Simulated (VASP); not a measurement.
# MnSe (Fm-3m) in VASP: notebook

Runs on MnSe. Level: r2SCAN. Tasks: single point.

All numbers are computed with VASP 6.6.1; they aren't measurements. Logs are shortened: lines on timing, memory, paths and dates and some standing lists are left out, and cuts for length are marked.

## Step 1: The cell of the first run

Symmetry: Fm-3m, No. 225, cubic system. Conventional cell: a = 5.414 Å, b = 5.414 Å, c = 5.414 Å, α = 90.00°, β = 90.00°, γ = 90.00°. Within 3.6 Å of Mn (site symmetry m-3m) lie 6 Se at 2.71 Å. Se (site symmetry m-3m) has 6 Mn at 2.71 Å within 3.6 Å.

## Step 2: Single point, r2SCAN, collinear spin, ferromagnetic start (19.84 Å³/atom)

File POSCAR:

```
MnSe
1.0
    0.0000000000      2.7071961224      2.7071961224
    2.7071961224      0.0000000000      2.7071961224
    2.7071961224      2.7071961224      0.0000000000
Mn Se
1 1
Direct
    0.0000000000      0.0000000000      0.0000000000
    0.5000000000      0.5000000000      0.5000000000
```

File INCAR.step1:

```
SYSTEM = MnSe
PREC     = Accurate       ! precision mode
ENCUT    = 520            ! plane-wave cutoff, eV
ISMEAR   = 0              ! smearing method
SIGMA    = 0.1            ! smearing width, eV
LREAL    = .FALSE.        ! projectors in reciprocal space
LASPH    = .TRUE.         ! aspherical terms in the spheres
NELM     = 150            ! most SCF steps
ISPIN    = 2              ! spin polarisation
MAGMOM   = 4.98 0.16      ! initial moments
LMAXMIX  = 4              ! l up to which the mixer works
NBANDS   = 20             ! bands
GGA      = PE             ! functional
ALGO     = Normal         ! electronic algorithm
EDIFF    = 1E-4           ! SCF threshold, eV
LWAVE    = .TRUE.         ! write WAVECAR
LCHARG   = .FALSE.        ! write CHGCAR
```

File INCAR.step2:

```
SYSTEM = MnSe
PREC     = Accurate       ! precision mode
ENCUT    = 520            ! plane-wave cutoff, eV
EDIFF    = 1E-6           ! SCF threshold, eV
ISMEAR   = 0              ! smearing method
SIGMA    = 0.1            ! smearing width, eV
LREAL    = .FALSE.        ! projectors in reciprocal space
LASPH    = .TRUE.         ! aspherical terms in the spheres
NELM     = 150            ! most SCF steps
ALGO     = Normal         ! electronic algorithm
ISIF     = 2              ! what is computed and relaxed
LWAVE    = .FALSE.        ! write WAVECAR
LCHARG   = .TRUE.         ! write CHGCAR
ISPIN    = 2              ! spin polarisation
MAGMOM   = 4.98 0.16      ! initial moments
LORBIT   = 11             ! projections on sites
LMAXMIX  = 4              ! l up to which the mixer works
METAGGA  = R2SCAN         ! meta-GGA
LMIXTAU  = .TRUE.       
LELF     = .TRUE.         ! ELF
LVHAR    = .TRUE.       
NBANDS   = 20             ! bands
ISTART   = 1
```

File KPOINTS:

```
regular mesh
0
G
  14 14 14
  0 0 0
```

Potentials or basis: VASP PAW PBE potentials, release 64 (Mn_pv, Se).

Started as:

```
> cat potpaw_PBE.64/Mn_pv/POTCAR potpaw_PBE.64/Se/POTCAR > POTCAR
> cp INCAR.step1 INCAR
> mpirun -np 1 vasp_std > vasp.out
> cp INCAR.step2 INCAR
> mpirun -np 1 vasp_std > vasp.out
```

OUTCAR:

```text
SYSTEM = MnSe
   PREC = Accurate
   ENCUT = 520
   EDIFF = 1E-6
   ISMEAR = 0
   LREAL = .FALSE.
   LASPH = .TRUE.
   NELM = 150
   ISIF = 2
   ISPIN = 2
   LORBIT = 11
   METAGGA = R2SCAN
   ISTART = 1

 ion  position               nearest neighbor table
   1  0.000  0.000  0.000-   2 2.71   2 2.71   2 2.71   2 2.71   2 2.71   2 2.71
   2  0.500  0.500  0.500-   1 2.71   1 2.71   1 2.71   1 2.71   1 2.71   1 2.71

  LATTYP: Found a face centered cubic cell.
 ALAT       =     5.4143922448

  Lattice vectors:

 A1 = (   0.0000000000,   2.7071961224,   2.7071961224)
 A2 = (   2.7071961224,   0.0000000000,   2.7071961224)
 A3 = (   2.7071961224,   2.7071961224,   0.0000000000)

Analysis of symmetry for initial positions (statically):
=====================================================================
 Subroutine PRICEL returns:
 Original cell was already a primitive cell.

 Routine SETGRP: Setting up the symmetry group for a
 face centered cubic supercell.

 Subroutine GETGRP returns: Found 48 space group operations
 (whereof 48 operations were pure point group operations)
 out of a pool of 48 trial point group operations.

The static configuration has the point symmetry O_h .

Analysis of symmetry for dynamics (positions and initial velocities):
=====================================================================
 Subroutine PRICEL returns:
 Original cell was already a primitive cell.

 Routine SETGRP: Setting up the symmetry group for a
 face centered cubic supercell.

 Subroutine GETGRP returns: Found 48 space group operations
 (whereof 48 operations were pure point group operations)
 out of a pool of 48 trial point group operations.

The dynamic configuration has the point symmetry O_h .

Analysis of structural, dynamic, and magnetic symmetry:
=====================================================================
 Subroutine PRICEL returns:
 Original cell was already a primitive cell.

 Routine SETGRP: Setting up the symmetry group for a
 face centered cubic supercell.

 Subroutine GETGRP returns: Found 48 space group operations
 (whereof 48 operations were pure point group operations)
 out of a pool of 48 trial point group operations.

The overall configuration has the point symmetry O_h .

 Subroutine INISYM returns: Found 48 space group operations
 (whereof 48 operations are pure point group operations),
 and found     1 'primitive' translations

----------------------------------------------------------------------------------------

                                     Primitive cell
[... 114 lines left out ...]
  Thomas-Fermi vector in A             =   2.413156
   LORBIT       =     11    0 simple, 1 ext, 2 COOP (PROOUT), +10 PAW based schemes
   METAGGA = R2SCAN    functional components
   LHFCALC =     F    Hartree Fock is set to
   AEXX    =    0.0000 exact exchange contribution
   IVDW    =     0    specifies the selected vdW correction
   LEPSILON=     F    determine dielectric tensor
   LRPA    =     F    only Hartree local field effects (RPA)
 spin polarized calculation
 Gauss-broadening in eV      SIGMA  =   0.10
  energy-cutoff  :      520.00
  volume of cell :       39.68
 maximum number of plane-waves:      1090
   NGX = 15   NGY = 15   NGZ = 15

 number of electron      19.0000006 magnetization       4.9777453

 Free energy of the ion-electron system (eV)
  ---------------------------------------------------
  ext. energy  EPLUGINS =         0.00000000
  ---------------------------------------------------
  free energy    TOTEN  =       -30.84071720 eV

  energy without entropy =      -30.83926327  energy(sigma->0) =      -30.83999024

 E-fermi :   5.8555     XC(G=0): -10.9618

 val. band max:        5.8355321771   @ k =   0.5000   0.4286   0.0000
 cond. band min:       5.8627964055   @ k =   0.5000   0.0000   0.0000
 fundamental gap:      0.0272642284
 Fermi energy:         5.8555020907

 spin component 1

 k-point     1 :       0.0000    0.0000    0.0000
  band No.  band energies     occupation
      1     -47.6741      1.00000
      2     -47.6741      1.00000
      3     -47.6741      1.00000
      4      -9.3902      1.00000
      5       1.5852      1.00000
      6       1.5852      1.00000
[... 541 lines left out ...]
     19      18.0468      0.00000
     20      21.4269      0.00000

 [... further k-points ...]

 spin component 2

 k-point     1 :       0.0000    0.0000    0.0000
  band No.  band energies     occupation
      1     -41.4417      1.00000
      2     -41.4416      1.00000
      3     -41.4416      1.00000
      4      -9.1110      1.00000
      5       4.4266      1.00000
      6       4.4266      1.00000
[... 541 lines left out ...]
     19      19.5360      0.00000
     20      22.3256      0.00000

 [... further k-points ...]

------------------------ aborting loop because EDIFF is reached ----------------------------------------

  FORCE on cell =-STRESS in cart. coord.  units (eV):
  Direction    XX          YY          ZZ          XY          YZ          ZX
  --------------------------------------------------------------------------------------
  -------------------------------------------------------------------------------------
  Total        0.6033839      0.6033839      0.6033839     -0.0000000     -0.0000000      0.0000000
  in kB       24.3621235     24.3621235     24.3621235     -0.0000000     -0.0000000      0.0000000
  external PRESSURE =      24.3621235 kB  Pullay stress =       0.0000000 kB

 VOLUME and BASIS-vectors are now :
 -----------------------------------------------------------------------------
  energy-cutoff  :      520.00
  volume of cell :       39.68
      direct lattice vectors                 reciprocal lattice vectors
     0.000000000  2.707196122  2.707196122    -0.184692936  0.184692936  0.184692936
     2.707196122  0.000000000  2.707196122     0.184692936 -0.184692936  0.184692936
     2.707196122  2.707196122  0.000000000     0.184692936  0.184692936 -0.184692936

 POSITION                                       TOTAL-FORCE (eV/Angst)
 -----------------------------------------------------------------------------------
      0.00000      0.00000      0.00000         0.000000      0.000000      0.000000
      2.70720      2.70720      2.70720        -0.000000     -0.000000     -0.000000
 -----------------------------------------------------------------------------------
    total drift:                               -0.000000      0.000000      0.000000

  FREE ENERGIE OF THE ION-ELECTRON SYSTEM (eV)
  ---------------------------------------------------
  free  energy   TOTEN  =       -30.8407172029 eV

  energy  without entropy=      -30.8392632744  energy(sigma->0) =      -30.83999024

 total charge

# of ion       s       p       d       tot
------------------------------------------
    1        0.226   6.158   4.896  11.279
    2        1.436   2.516   0.027   3.980
--------------------------------------------------
tot          1.662   8.674   4.923  15.259

 magnetization (x)

# of ion       s       p       d       tot
------------------------------------------
    1        0.057   0.042   4.396   4.495
    2        0.026   0.090   0.016   0.133
--------------------------------------------------
tot          0.084   0.132   4.412   4.628
```

OUTCAR.step1:

```text
SYSTEM = MnSe
   PREC = Accurate
   ENCUT = 520
   ISMEAR = 0
   LREAL = .FALSE.
   LASPH = .TRUE.
[... 1346 lines left out ...]
      0.00000      0.00000      0.00000        -0.000000     -0.000000      0.000000
      2.70720      2.70720      2.70720         0.000000      0.000000     -0.000000
 -----------------------------------------------------------------------------------
    total drift:                               -0.000000      0.000000      0.000000

  FREE ENERGIE OF THE ION-ELECTRON SYSTEM (eV)
  ---------------------------------------------------
  free  energy   TOTEN  =       -13.1695453855 eV

  energy  without entropy=      -13.1637720705  energy(sigma->0) =      -13.16665873
```

OSZICAR.step1:

```text
N       E                     dE             d eps       ncg     rms          rms(c)
DAV:   1     0.151271889755E+03    0.15127E+03   -0.10161E+04  8392   0.958E+02
DAV:   2    -0.653695821050E+01   -0.15781E+03   -0.14835E+03  8624   0.277E+02
DAV:   3    -0.139969543578E+02   -0.74600E+01   -0.73802E+01  9740   0.655E+01
DAV:   4    -0.140760686724E+02   -0.79114E-01   -0.79076E-01  9312   0.686E+00
DAV:   5    -0.140770746537E+02   -0.10060E-02   -0.10060E-02  9432   0.792E-01    0.956E+00
DAV:   6    -0.131303558318E+02    0.94672E+00   -0.36366E+00  9232   0.233E+01    0.763E+00
DAV:   7    -0.131681902959E+02   -0.37834E-01   -0.47842E-01  9064   0.851E+00    0.451E+00
DAV:   8    -0.131725662075E+02   -0.43759E-02   -0.21087E-02  9088   0.124E+00    0.251E+00
DAV:   9    -0.131685703398E+02    0.39959E-02   -0.11942E-02  8776   0.107E+00    0.390E-01
DAV:  10    -0.131695937292E+02   -0.10234E-02   -0.26030E-03  8824   0.471E-01    0.129E-01
DAV:  11    -0.131695453855E+02    0.48344E-04   -0.36850E-04  9204   0.111E-01
   1 F= -.13169545E+02 E0= -.13166659E+02  d E =-.577332E-02  mag=     4.6605
```

Wall time 3.7 min (1 thread of Intel Xeon 6975P-C (Granite Rapids), shared host); peak memory 0.27 GiB.

Results:

```yaml
Free_energy: -30.8407 eV
Pressure: 2.4 GPa
Band_gap_on_the_k_mesh: zero (filled and empty bands overlap)
Net_moment: 4.98 μB per cell
Site_moments: Mn +4.50; Se +0.13 μB
Valence_electrons_inside_the_program's_atomic_spheres: Mn 11.28; Se 3.98
```

Caveat: the PAW data sets were made with another functional, which shifts forces and pressure a little; a cell with one magnetic atom can't hold antiferromagnetic order, which such compounds often take; semilocal functionals often make such compounds metallic where correlation or magnetic order opens a gap, which also shifts bond lengths.

## Step 3: Single point, r2SCAN, collinear spin, ferromagnetic start

This run uses another cell than the first one, of 20.12 Å³/atom.

File POSCAR:

```
MnSe
1.0
    0.0000000000      2.7200000000      2.7200000000
    2.7200000000      0.0000000000      2.7200000000
    2.7200000000      2.7200000000      0.0000000000
Mn Se
1 1
Direct
    0.0000000000      0.0000000000      0.0000000000
    0.5000000000      0.5000000000      0.5000000000
```

File INCAR.step1:

```
SYSTEM = MnSe
PREC = Accurate
ENCUT = 520
ISMEAR = 0
SIGMA = 0.1
LREAL = .False.
LASPH = .True.
NELM = 150
ISPIN = 2
MAGMOM = 4.98 0.16
LMAXMIX = 4
NBANDS = 20
GGA = PE
ALGO = Normal
EDIFF = 1E-4
LWAVE = .True.
LCHARG = .False.
```

File INCAR.step2:

```
SYSTEM = MnSe
PREC = Accurate
ENCUT = 520
EDIFF = 1E-6
ISMEAR = 0
SIGMA = 0.1
LREAL = .False.
LASPH = .True.
NELM = 150
ALGO = Normal
ISIF = 2
LWAVE = .False.
LCHARG = .False.
ISPIN = 2
MAGMOM = 4.98 0.16
LORBIT = 11
LMAXMIX = 4
METAGGA = R2SCAN
LMIXTAU = .True.
NBANDS = 20
ISTART = 1
```

File KPOINTS:

```
regular mesh
0
Gamma
  14 14 14
  0 0 0
```

Potentials or basis: VASP PAW PBE potentials, release 64 (Mn_pv, Se).

Started as:

```
> cat potpaw_PBE.64/Mn_pv/POTCAR potpaw_PBE.64/Se/POTCAR > POTCAR
> cp INCAR.step1 INCAR
> mpirun -np 1 vasp_std > vasp.out
> cp INCAR.step2 INCAR
> mpirun -np 1 vasp_std > vasp.out
```

It took 5.3 min on 1 thread of Intel Xeon 6975P-C (Granite Rapids), shared host; peak memory 0.29 GiB.

The run converged. Its results:

```yaml
Free_energy: -30.8473 eV
Pressure: 1.3 GPa
Band_gap_on_the_k_mesh: zero (filled and empty bands overlap)
Net_moment: 4.99 μB per cell
Site_moments: Mn +4.50; Se +0.13 μB
Valence_electrons_inside_the_program's_atomic_spheres: Mn 11.27; Se 3.97
```

Levels at points of the mesh, in eV from the Fermi level:
Spin up:
| k point | band 10 | band 11 | band 12 | band 13 | band 14 | band 15 |
| --- | --- | --- | --- | --- | --- | --- |
| (0.00, 0.00, 0.00) | -1.67 | -1.67 | -1.67 | 1.39 | 8.48 | 8.48 |
| (0.50, 0.00, 0.00) | -3.51 | -0.03 | -0.03 | 2.80 | 5.18 | 5.18 |
| (0.50, 0.50, 0.00) | -3.45 | -3.45 | -3.37 | 0.31 | 5.08 | 10.98 |
Spin down:
| k point | band 3 | band 4 | band 5 | band 6 | band 7 | band 8 | band 9 | band 10 | band 11 | band 12 |
| --- | --- | --- | --- | --- | --- | --- | --- | --- | --- | --- |
| (0.00, 0.00, 0.00) | -47.29 | -14.86 | -1.41 | -1.41 | -1.41 | 0.96 | 0.96 | 0.99 | 0.99 | 0.99 |
| (0.50, 0.00, 0.00) | -47.29 | -13.69 | -6.35 | -3.08 | -3.08 | 1.91 | 1.91 | 2.07 | 3.55 | 3.75 |
| (0.50, 0.50, 0.00) | -47.29 | -13.50 | -5.59 | -3.13 | -3.13 | -0.11 | 1.37 | 1.95 | 2.16 | 2.16 |

Caveat: the PAW data sets were made with another functional, which shifts forces and pressure a little; a cell with one magnetic atom can't hold antiferromagnetic order, which such compounds often take; semilocal functionals often make such compounds metallic where correlation or magnetic order opens a gap, which also shifts bond lengths.

## Step 4: Single point, r2SCAN, collinear spin, ferromagnetic start

This run uses another cell than the first one, of 20.45 Å³/atom.

File POSCAR:

```
MnSe
1.0
    0.0000000000      2.7348224807      2.7348224807
    2.7348224807      0.0000000000      2.7348224807
    2.7348224807      2.7348224807      0.0000000000
Mn Se
1 1
Direct
    0.0000000000      0.0000000000      0.0000000000
    0.5000000000      0.5000000000      0.5000000000
```

INCAR.step1: that of step 3 with these lines changed.

```diff
@@ -9,3 +9,3 @@
 ISPIN = 2
-MAGMOM = 4.98 0.16
+MAGMOM = 4.96 0.16
 LMAXMIX = 4
```

File INCAR.step2:

```
SYSTEM = MnSe
PREC = Accurate
ENCUT = 520
EDIFF = 1E-7
ISMEAR = 0
SIGMA = 0.1
LREAL = .False.
LASPH = .True.
NELM = 150
ALGO = Normal
ISIF = 2
LWAVE = .False.
LCHARG = .True.
ISPIN = 2
MAGMOM = 4.96 0.16
LORBIT = 11
LMAXMIX = 4
METAGGA = R2SCAN
LMIXTAU = .True.
LELF = .True.
LVHAR = .True.
NBANDS = 20
ISTART = 1
```

KPOINTS is that of step 3.

Started as:

```
> cat potpaw_PBE.64/Mn_pv/POTCAR potpaw_PBE.64/Se/POTCAR > POTCAR
> cp INCAR.step1 INCAR
> mpirun -np 1 vasp_std > vasp.out
> cp INCAR.step2 INCAR
> mpirun -np 1 vasp_std > vasp.out
```

Wall time 5.9 min (1 thread of Intel Xeon 6975P-C (Granite Rapids), shared host); peak memory 0.28 GiB.

Results (log left out):

```yaml
Free_energy: -30.8501 eV
Pressure: 0.1 GPa
Band_gap_on_the_k_mesh: 0.03 eV (least direct gap 1.63 eV)
Net_moment: 5.00 μB per cell
Site_moments: Mn +4.51; Se +0.13 μB
Valence_electrons_inside_the_program's_atomic_spheres: Mn 11.25; Se 3.96
```

Levels at points of the mesh, in eV from the valence-band top:
Spin up:
| k point | band 9 | band 10 | band 11 | band 12 | band 13 | band 14 | band 15 | band 16 |
| --- | --- | --- | --- | --- | --- | --- | --- | --- |
| (0.00, 0.00, 0.00) | -4.12 | -1.58 | -1.58 | -1.58 | 1.36 | 8.52 | 8.52 | 8.52 |
| (0.50, 0.00, 0.00) | -3.84 | -3.45 | 0.00 | 0.00 | 2.87 | 5.24 | 5.24 | 8.01 |
| (0.50, 0.50, 0.00) | -3.74 | -3.33 | -3.32 | -3.32 | 0.36 | 5.15 | 10.91 | 11.65 |
Spin down:
```tsv
k point	band 5	band 6	band 7	band 8	band 9	band 10
(0.00, 0.00, 0.00)	-1.32	-1.32	-1.32	1.06	1.06	1.10
(0.50, 0.00, 0.00)	-6.17	-2.94	-2.94	1.99	1.99	2.14
(0.50, 0.50, 0.00)	-5.42	-3.01	-3.01	0.03	1.46	2.02
```

Caveat: the smearing spreads over this small gap; the PAW data sets were made with another functional, which shifts forces and pressure a little; a cell with one magnetic atom can't hold antiferromagnetic order, which such compounds often take.

## Step 5: Summary

```csv
cell,gap on the mesh (eV),pressure (GPa),moment (μB)
"a = 3.829 Å, angles 60.0°, 2 atoms",none,2.4,4.98
"a = 3.847 Å, angles 60.0°, 2 atoms",none,1.3,4.99
"a = 3.868 Å, angles 60.0°, 2 atoms",0.03,0.1,5.00
```

Alike in all rows: task single point; level r2SCAN; potentials or basis VASP PAW PBE potentials, release 64 (Mn_pv, Se); spin collinear, ferromagnetic start; k mesh 14 × 14 × 14; cutoff (eV) 520; smearing gaussian 0.1 eV.

Caveats: the PAW data sets were made with another functional, which shifts forces and pressure a little; a cell with one magnetic atom can't hold antiferromagnetic order, which such compounds often take; semilocal functionals often make such compounds metallic where correlation or magnetic order opens a gap, which also shifts bond lengths (at least some runs); the smearing spreads over this small gap (at least some runs).

Total energies depend on the potentials used, so only differences within one code and one set of settings carry meaning.

The gap in the log of VASP goes by the Fermi energy; the results here count the filled bands.